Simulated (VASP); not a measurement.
# SrSbO3 (Pm-3m) in VASP: a series of runs

Runs on SrSbO3. Level: PBEsol. Tasks: single point, relaxation of cell and atoms.

Program: VASP 6.6.1. These are calculated values, not measurements. Logs are shortened: lines on timing, memory, paths and dates and some standing lists are left out, and cuts for length are marked.

## Step 1: The cell of the first run

It takes space group Pm-3m (No. 221, cubic). The conventional cell has a = 4.172 Å, b = 4.172 Å, c = 4.172 Å, α = 90.00°, β = 90.00°, γ = 90.00°. Within 3.9 Å of Sr (site symmetry m-3m) lie 12 O at 2.95 Å and 8 Sb at 3.61 Å. Sb (site symmetry m-3m) has 6 O at 2.09 Å within 2.8 Å. Within 2.8 Å of O (site symmetry 4/mmm) lie 2 Sb at 2.09 Å.

## Step 2: Single point, PBEsol

INCAR reads:

```
SYSTEM = SrSbO3
PREC = Accurate ; ENCUT = 520
EDIFF = 1E-6 ; ISMEAR = -1
SIGMA = 0.05 ; LREAL = .FALSE.
LASPH = .TRUE. ; NELM = 80
ALGO = Normal ; ISIF = 2
LWAVE = .FALSE. ; LCHARG = .TRUE.
GGA = PS ; LELF = .TRUE.
LVHAR = .TRUE. ; NBANDS = 24
```

KPOINTS reads:

```
regular mesh
0
G
  5 5 5
  0 0 0
```

POSCAR reads:

```
SrSbO3
1.0
    4.1724865384      0.0000000000      0.0000000000
    0.0000000000      4.1724865384      0.0000000000
    0.0000000000      0.0000000000      4.1724865384
Sr Sb O
1 1 3
Direct
    0.0000000000      0.0000000000      0.0000000000
    0.5000000000      0.5000000000      0.5000000000
    0.5000000000      0.5000000000      0.0000000000
    0.5000000000      0.0000000000      0.5000000000
    0.0000000000      0.5000000000      0.5000000000
```

Potentials or basis: VASP PAW PBE potentials, release 64 (Sr_sv, Sb, O).

Command:

```sh
$ cat potpaw_PBE.64/Sr_sv/POTCAR potpaw_PBE.64/Sb/POTCAR potpaw_PBE.64/O/POTCAR > POTCAR
$ mpirun -np 1 vasp_std > vasp.out
```

OUTCAR:

```text
SYSTEM = SrSbO3
   PREC = Accurate
   ENCUT = 520
   EDIFF = 1E-6
   ISMEAR = -1
   LREAL = .FALSE.
   LASPH = .TRUE.
   NELM = 80
   ISIF = 2
   GGA = PS

 ion  position               nearest neighbor table
   1  0.000  0.000  0.000-   3 2.95   4 2.95   5 2.95   4 2.95   5 2.95   3 2.95   5 2.95   5 2.95
                             3 2.95   4 2.95   4 2.95   3 2.95   2 3.61   2 3.61   2 3.61   2 3.61
   2  0.500  0.500  0.500-   3 2.09   4 2.09   5 2.09   3 2.09   4 2.09   5 2.09   1 3.61   1 3.61
                             1 3.61   1 3.61   1 3.61   1 3.61   1 3.61   1 3.61
   3  0.500  0.500  0.000-   2 2.09   2 2.09   1 2.95   1 2.95   1 2.95   1 2.95
   4  0.500  0.000  0.500-   2 2.09   2 2.09   1 2.95   1 2.95   1 2.95   1 2.95
   5  0.000  0.500  0.500-   2 2.09   2 2.09   1 2.95   1 2.95   1 2.95   1 2.95

  LATTYP: Found a simple cubic cell.
 ALAT       =     4.1724865384

  Lattice vectors:

 A1 = (   4.1724865384,   0.0000000000,   0.0000000000)
 A2 = (   0.0000000000,   4.1724865384,   0.0000000000)
 A3 = (   0.0000000000,   0.0000000000,   4.1724865384)

Analysis of symmetry for initial positions (statically):
=====================================================================
 Subroutine PRICEL returns:
 Original cell was already a primitive cell.

 Routine SETGRP: Setting up the symmetry group for a
 simple cubic supercell.

 Subroutine GETGRP returns: Found 48 space group operations
 (whereof 48 operations were pure point group operations)
 out of a pool of 48 trial point group operations.

The static configuration has the point symmetry O_h .

Analysis of symmetry for dynamics (positions and initial velocities):
=====================================================================
 Subroutine PRICEL returns:
 Original cell was already a primitive cell.

 Routine SETGRP: Setting up the symmetry group for a
 simple cubic supercell.

 Subroutine GETGRP returns: Found 48 space group operations
 (whereof 48 operations were pure point group operations)
 out of a pool of 48 trial point group operations.

The dynamic configuration has the point symmetry O_h .

 Subroutine INISYM returns: Found 48 space group operations
 (whereof 48 operations are pure point group operations),
 and found     1 'primitive' translations

----------------------------------------------------------------------------------------

                                     Primitive cell

  volume of cell :      72.6415

  direct lattice vectors                    reciprocal lattice vectors
     4.172486538  0.000000000  0.000000000     0.239665243  0.000000000  0.000000000
     0.000000000  4.172486538  0.000000000     0.000000000  0.239665243  0.000000000
     0.000000000  0.000000000  4.172486538     0.000000000  0.000000000  0.239665243

  length of vectors
     4.172486538  4.172486538  4.172486538     0.239665243  0.239665243  0.239665243

  position of ions in fractional coordinates (direct lattice)
     0.000000000  0.000000000  0.000000000
     0.500000000  0.500000000  0.500000000
     0.500000000  0.500000000  0.000000000
     0.500000000  0.000000000  0.500000000
     0.000000000  0.500000000  0.500000000

  ion indices of the primitive-cell ions
   primitive index   ion index
                 1           1
                 2           2
                 3           3
                 4           4
                 5           5

----------------------------------------------------------------------------------------

 KPOINTS: regular mesh

Automatic generation of k-mesh.
 Grid dimensions read from file:
 generate k-points for:    5    5    5

 Generating k-lattice:

  Cartesian coordinates                     Fractional coordinates (reciprocal lattice)
     0.047933049  0.000000000  0.000000000     0.200000000  0.000000000  0.000000000
     0.000000000  0.047933049  0.000000000     0.000000000  0.200000000  0.000000000
     0.000000000  0.000000000  0.047933049     0.000000000  0.000000000  0.200000000

  Length of vectors
     0.047933049  0.047933049  0.047933049

  Shift w.r.t. Gamma in fractional coordinates (k-lattice)
     0.000000000  0.000000000  0.000000000

 Subroutine IBZKPT returns following result:
 ===========================================

 Found     10 irreducible k-points:

 Following reciprocal coordinates:
            Coordinates               Weight
  0.000000  0.000000  0.000000      1.000000
  0.200000  0.000000  0.000000      6.000000
  0.400000  0.000000  0.000000      6.000000
  0.200000  0.200000  0.000000     12.000000
  0.400000  0.200000  0.000000     24.000000
  0.400000  0.400000  0.000000     12.000000
  0.200000  0.200000  0.200000      8.000000
  0.400000  0.200000  0.200000     24.000000
  0.400000  0.400000  0.200000     24.000000
  0.400000  0.400000  0.400000      8.000000
   k-points           NKPTS =     10   k-points in BZ     NKDIM =     10   number of bands    NBANDS=     24
   number of dos      NEDOS =    301   number of ions     NIONS =      5
   total plane-waves  NPLWV =  32768
   dimension x,y,z NGX =    32 NGY =   32 NGZ =   32
   dimension x,y,z NGXF=    64 NGYF=   64 NGZF=   64
   ions per type =               1   1   3
   NGX,Y,Z   is equivalent  to a cutoff of  12.75, 12.75, 12.75 a.u.
   NGXF,Y,Z  is equivalent  to a cutoff of  25.50, 25.50, 25.50 a.u.
 SYSTEM =  SrSbO3
   PREC   = accura    normal or accurate (medium, high low for compatibility)
   ISTART =      0    job   : 0-new  1-cont  2-samecut
   ICHARG =      2    charge: 1-file 2-atom 10-const
   ISPIN  =      1    spin polarized calculation?
   LNONCOLLINEAR =      F non collinear calculations
   LSORBIT =      F    spin-orbit coupling
   LASPH  =      T    aspherical Exc in radial PAW
   ENCUT  =  520.0 eV  38.22 Ry    6.18 a.u.   7.76  7.76  7.76*2*pi/ulx,y,z
   NELM   =     80;   NELMIN=  2; NELMDL= -5     # of ELM steps
   EDIFF  = 0.1E-05   stopping-criterion for ELM
   LREAL  =      F    real-space projection
   EDIFFG = 0.1E-04   stopping-criterion for IOM
   NSW    =      0    number of steps for IOM
   IBRION =     -1    ionic relax: 0-MD 1-quasi-New 2-CG
   NFREE  =      0    steps in history (QN), initial steepest desc. (CG)
   ISIF   =      2    stress and relaxation
   ISYM   =      2    0-nonsym 1-usesym 2-fastsym
   POTIM  = 0.5000    time-step for ionic-motion
   TEBEG  =    0.0;   TEEND  =   0.0 temperature during run
   PSTRESS=    0.0 pullay stress
   NELECT =      33.0000    total number of electrons
   NUPDOWN=      -1.0000    fix difference up-down
   EMIN   =  10.00;   EMAX   =-10.00  energy-range for DOS
   EFERMI =   0.00;   METHOD = LEGACY
   ISMEAR =    -1;   SIGMA  =   0.05  broadening in eV -4-tet -1-fermi 0-gaus
   EFERMI_NEDOS =   21; number of points for ismear=-14 and -15
   IALGO  =     38    algorithm
   IMIX   =      4    mixing-type and parameters
     AMIX     =   0.40;   BMIX     =  1.00
     AMIX_MAG =   1.60;   BMIX_MAG =  1.00
  volume/ion in A,a.u.               =      14.53        98.04
  Fermi-wavevector in a.u.,A,eV,Ry     =   1.258494  2.378209 21.549010  1.583808
  Thomas-Fermi vector in A             =   2.392101
   LORBIT       =      0    0 simple, 1 ext, 2 COOP (PROOUT), +10 PAW based schemes
   GGA     = PS    functional components
   LHFCALC =     F    Hartree Fock is set to
   AEXX    =    0.0000 exact exchange contribution
   IVDW    =     0    specifies the selected vdW correction
   LEPSILON=     F    determine dielectric tensor
   LRPA    =     F    only Hartree local field effects (RPA)
 non-spin polarized calculation
  energy-cutoff  :      520.00
  volume of cell :       72.64
 maximum number of plane-waves:      1961
 NGX is ok and might be reduce to    32
   NGX = 15   NGY = 15   NGZ = 15

 number of electron      33.0000006 magnetization

 Free energy of the ion-electron system (eV)
  ---------------------------------------------------
  ext. energy  EPLUGINS =         0.00000000
  ---------------------------------------------------
  free energy    TOTEN  =       -32.09940117 eV

  energy without entropy =      -32.08658619  energy(sigma->0) =      -32.09299368

 E-fermi :   6.7639     XC(G=0): -10.6886

 val. band max:        6.5732993474   @ k =   0.4000   0.2000   0.0000
 cond. band min:       6.8186645353   @ k =   0.4000   0.2000   0.2000
 fundamental gap:      0.2453651878
 Fermi energy:         6.7639409092

 k-point     1 :       0.0000    0.0000    0.0000
  band No.  band energies     occupation
      1     -29.3976      2.00000
      2     -14.1323      2.00000
      3     -11.8181      2.00000
      4     -11.8181      2.00000
      5     -11.3707      2.00000
      6     -11.3707      2.00000
[... 16 lines left out ...]
     23      10.6074      0.00000
     24      15.0890      0.00000

 k-point     2 :       0.2000    0.0000    0.0000
  band No.  band energies     occupation
      1     -29.3946      2.00000
      2     -14.0462      2.00000
      3     -12.1652      2.00000
      4     -11.8105      2.00000
      5     -11.3601      2.00000
      6     -11.3601      2.00000
[... 16 lines left out ...]
     23      11.0319      0.00000
     24      14.2279      0.00000

 k-point     3 :       0.4000    0.0000    0.0000
  band No.  band energies     occupation
      1     -29.3898      2.00000
      2     -13.8618      2.00000
      3     -12.6018      2.00000
      4     -11.7975      2.00000
      5     -11.3430      2.00000
      6     -11.3430      2.00000
[... 16 lines left out ...]
     23      11.7455      0.00000
     24      12.4659      0.00000
[... 136 lines left out ...]
 k-point     9 :       0.4000    0.4000    0.2000
  band No.  band energies     occupation
      1     -29.3800      2.00000
      2     -13.2054      2.00000
      3     -12.7562      2.00000
      4     -12.4564      2.00000
      5     -11.3876      2.00000
      6     -11.2518      2.00000
[... 16 lines left out ...]
     23      12.4281      0.00000
     24      12.5532      0.00000

 k-point    10 :       0.4000    0.4000    0.4000
  band No.  band energies     occupation
      1     -29.3759      2.00000
      2     -12.9225      2.00000
      3     -12.6023      2.00000
      4     -12.6023      2.00000
      5     -11.4367      2.00000
      6     -11.4367      2.00000
[... 16 lines left out ...]
     23      12.2410      0.00000
     24      12.7048      0.00000

------------------------ aborting loop because EDIFF is reached ----------------------------------------

  FORCE on cell =-STRESS in cart. coord.  units (eV):
  Direction    XX          YY          ZZ          XY          YZ          ZX
  --------------------------------------------------------------------------------------
  -------------------------------------------------------------------------------------
  Total       -0.0612798     -0.0612798     -0.0612798      0.0000000      0.0000000      0.0000000
  in kB       -1.3515840     -1.3515840     -1.3515840      0.0000000      0.0000000      0.0000000
  external PRESSURE =      -1.3515840 kB  Pullay stress =       0.0000000 kB

 VOLUME and BASIS-vectors are now :
 -----------------------------------------------------------------------------
  energy-cutoff  :      520.00
  volume of cell :       72.64
      direct lattice vectors                 reciprocal lattice vectors
     4.172486538  0.000000000  0.000000000     0.239665243  0.000000000  0.000000000
     0.000000000  4.172486538  0.000000000     0.000000000  0.239665243  0.000000000
     0.000000000  0.000000000  4.172486538     0.000000000  0.000000000  0.239665243

 POSITION                                       TOTAL-FORCE (eV/Angst)
 -----------------------------------------------------------------------------------
      0.00000      0.00000      0.00000         0.000000      0.000000      0.000000
      2.08624      2.08624      2.08624         0.000000      0.000000      0.000000
      2.08624      2.08624      0.00000         0.000000      0.000000      0.000000
      2.08624      0.00000      2.08624         0.000000      0.000000      0.000000
      0.00000      2.08624      2.08624         0.000000      0.000000      0.000000
 -----------------------------------------------------------------------------------
    total drift:                                0.000000     -0.000000     -0.000000

  FREE ENERGIE OF THE ION-ELECTRON SYSTEM (eV)
  ---------------------------------------------------
  free  energy   TOTEN  =       -32.0994011738 eV

  energy  without entropy=      -32.0865861924  energy(sigma->0) =      -32.09299368
```

Wall time 12 s (1 thread of Intel Xeon 6975P-C (Granite Rapids), shared host); peak memory 0.18 GiB.

What came out:

| Quantity | Value |
| --- | --- |
| Free energy | -32.0994 eV |
| Pressure | -0.1 GPa |

Levels at points of the mesh, in eV from the Fermi level:
| k point | band 15 | band 16 | band 17 | band 18 | band 19 | band 20 |
| --- | --- | --- | --- | --- | --- | --- |
| (0.00, 0.00, 0.00) | -3.76 | -3.76 | -3.76 | 2.11 | 2.11 | 2.12 |

Caveat: the PAW data sets were made with another functional, which shifts forces and pressure a little; spin-orbit coupling is left out, which moves the levels of the heavy elements; an odd number of electrons without spin polarisation forces a metal; a magnetic or distorted state may lie lower.

## Step 3: Relaxation of cell and atoms, PBEsol

This run uses another cell than the first one, of 14.91 Å³/atom, 1.026 times its volume.

INCAR reads:

```
SYSTEM = SrSbO3
PREC = Accurate
ENCUT = 600
EDIFF = 1E-6
ISMEAR = -1
SIGMA = 0.05
LREAL = .FALSE.
LASPH = .TRUE.
NELM = 60
ALGO = Normal
ISIF = 3
LWAVE = .FALSE.
LCHARG = .FALSE.
GGA = PS
IBRION = 2
NSW = 80
EDIFFG = -0.02
```

KPOINTS is that of step 2.

Edit POSCAR of step 2 so:

```diff
@@ -2,5 +2,5 @@
 1.0
-    4.1724865384      0.0000000000      0.0000000000
-    0.0000000000      4.1724865384      0.0000000000
-    0.0000000000      0.0000000000      4.1724865384
+    4.2086720000      0.0000000000      0.0000000000
+    0.0000000000      4.2086720000      0.0000000000
+    0.0000000000      0.0000000000      4.2086720000
 Sr Sb O
```

Potentials or basis: VASP PAW PBE potentials, release 64 (Sr_sv, Sb, O).

Command:

```sh
$ cat potpaw_PBE.64/Sr_sv/POTCAR potpaw_PBE.64/Sb/POTCAR potpaw_PBE.64/O/POTCAR > POTCAR
$ mpirun -np 1 vasp_std > vasp.out
```

OUTCAR:

```text
SYSTEM = SrSbO3
   PREC = Accurate
   ENCUT = 600
   EDIFF = 1E-6
   ISMEAR = -1
   LREAL = .FALSE.
   LASPH = .TRUE.
   NELM = 60
   ISIF = 3
   GGA = PS
   IBRION = 2
   NSW = 80
   EDIFFG = -0.02

 ion  position               nearest neighbor table
   1  0.000  0.000  0.000-   3 2.98   4 2.98   5 2.98   4 2.98   5 2.98   3 2.98   5 2.98   5 2.98
                             3 2.98   4 2.98   4 2.98   3 2.98   2 3.64   2 3.64   2 3.64   2 3.64
   2  0.500  0.500  0.500-   3 2.10   4 2.10   5 2.10   3 2.10   4 2.10   5 2.10   1 3.64   1 3.64
                             1 3.64   1 3.64   1 3.64   1 3.64   1 3.64   1 3.64
   3  0.500  0.500  0.000-   2 2.10   2 2.10   1 2.98   1 2.98   1 2.98   1 2.98
   4  0.500  0.000  0.500-   2 2.10   2 2.10   1 2.98   1 2.98   1 2.98   1 2.98
   5  0.000  0.500  0.500-   2 2.10   2 2.10   1 2.98   1 2.98   1 2.98   1 2.98

  LATTYP: Found a simple cubic cell.
 ALAT       =     4.2086720000

  Lattice vectors:

 A1 = (   4.2086720000,   0.0000000000,   0.0000000000)
 A2 = (   0.0000000000,   4.2086720000,   0.0000000000)
 A3 = (   0.0000000000,   0.0000000000,   4.2086720000)

Analysis of symmetry for initial positions (statically):
=====================================================================
[... 155 lines left out ...]

 number of electron      33.0000015 magnetization

 Free energy of the ion-electron system (eV)
  ---------------------------------------------------
  ext. energy  EPLUGINS =         0.00000000
  ---------------------------------------------------
  free energy    TOTEN  =       -32.08528101 eV

  energy without entropy =      -32.07223888  energy(sigma->0) =      -32.07875994

------------------------ aborting loop because EDIFF is reached ----------------------------------------

  FORCE on cell =-STRESS in cart. coord.  units (eV):
  Direction    XX          YY          ZZ          XY          YZ          ZX
  --------------------------------------------------------------------------------------
  -------------------------------------------------------------------------------------
  Total       -1.7346166     -1.7346166     -1.7346166      0.0000000      0.0000000     -0.0000000
  in kB      -37.2802520    -37.2802520    -37.2802520      0.0000000      0.0000000     -0.0000000
  external PRESSURE =     -37.2802520 kB  Pullay stress =       0.0000000 kB
[... 65 lines left out ...]
--------------------------------------- Ionic step        3  -------------------------------------------

 number of electron      32.9999999 magnetization

 Free energy of the ion-electron system (eV)
  ---------------------------------------------------
  ext. energy  EPLUGINS =         0.00000000
  ---------------------------------------------------
  free energy    TOTEN  =       -32.10993977 eV

  energy without entropy =      -32.09714483  energy(sigma->0) =      -32.10354230

 E-fermi :   6.7997     XC(G=0): -10.6983

 val. band max:        6.6085446406   @ k =   0.4000   0.2000   0.0000
 cond. band min:       6.8544707419   @ k =   0.4000   0.2000   0.2000
 fundamental gap:      0.2459261013
 Fermi energy:         6.7996906020

 k-point     1 :       0.0000    0.0000    0.0000
  band No.  band energies     occupation
      1     -29.3751      2.00000
      2     -14.1280      2.00000
      3     -11.8059      2.00000
      4     -11.8059      2.00000
      5     -11.3488      2.00000
      6     -11.3488      2.00000
[... 251 lines left out ...]
  FREE ENERGIE OF THE ION-ELECTRON SYSTEM (eV)
  ---------------------------------------------------
  free  energy   TOTEN  =       -32.1099397720 eV

  energy  without entropy=      -32.0971448257  energy(sigma->0) =      -32.10354230

 reached required accuracy - stopping structural energy minimisation
```

CONTCAR:

```text
SrSbO3
   1.00000000000000
     4.1696672355000857    0.0000000000000000   -0.0000000000000000
     0.0000000000000000    4.1696672355000857    0.0000000000000000
     0.0000000000000000    0.0000000000000000    4.1696672355000857
  Sr              Sb              O
     1     1     3
Direct
     0.0000000000000000    0.0000000000000000    0.0000000000000000
     0.5000000000000000    0.5000000000000000    0.5000000000000000
     0.5000000000000000    0.5000000000000000    0.0000000000000000
     0.5000000000000000    0.0000000000000000    0.5000000000000000
     0.0000000000000000    0.5000000000000000    0.5000000000000000

  0.00000000E+00  0.00000000E+00  0.00000000E+00
  0.00000000E+00  0.00000000E+00  0.00000000E+00
  0.00000000E+00  0.00000000E+00  0.00000000E+00
  0.00000000E+00  0.00000000E+00  0.00000000E+00
  0.00000000E+00  0.00000000E+00  0.00000000E+00
```

It took 32 s on 1 thread of Intel Xeon 6975P-C (Granite Rapids), shared host; peak memory 0.22 GiB.

Results:

| Quantity | Value |
| --- | --- |
| Free energy | -32.1099 eV |
| Relaxed volume | 14.50 Å³/atom |
| Relaxed cell | a = 4.170 Å, b = 4.170 Å, c = 4.170 Å, α = 90.00°, β = 90.00°, γ = 90.00° |
| Space group after relaxing (to 0.05 Å) | Pm-3m (No. 221) |
| Energy gained by relaxing | 4.9 meV/atom |
| Ionic steps | 3 |
| Pressure after relaxing | 0.0 GPa |

The path:
```csv
step,energy change (eV),largest force (eV/Å),pressure (GPa),volume (Å³)
1,0.0000,0.0000,-3.73,74.55
2,-0.0077,0.0000,3.42,70.87
3,-0.0247,0.0000,0.00,72.49
```

Final structure:
```
Sr Sb O
1.0
     4.16967    0.00000    0.00000
     0.00000    4.16967    0.00000
     0.00000    0.00000    4.16967
Sr Sb O
1 1 3
Direct
  0.00000 0.00000 0.00000
  0.50000 0.50000 0.50000
  0.50000 0.50000 0.00000
  0.50000 0.00000 0.50000
  0.00000 0.50000 0.50000
```

Caveat: the PAW data sets were made with another functional, which shifts forces and pressure a little; spin-orbit coupling is left out, which moves the levels of the heavy elements; an odd number of electrons without spin polarisation forces a metal; a magnetic or distorted state may lie lower.
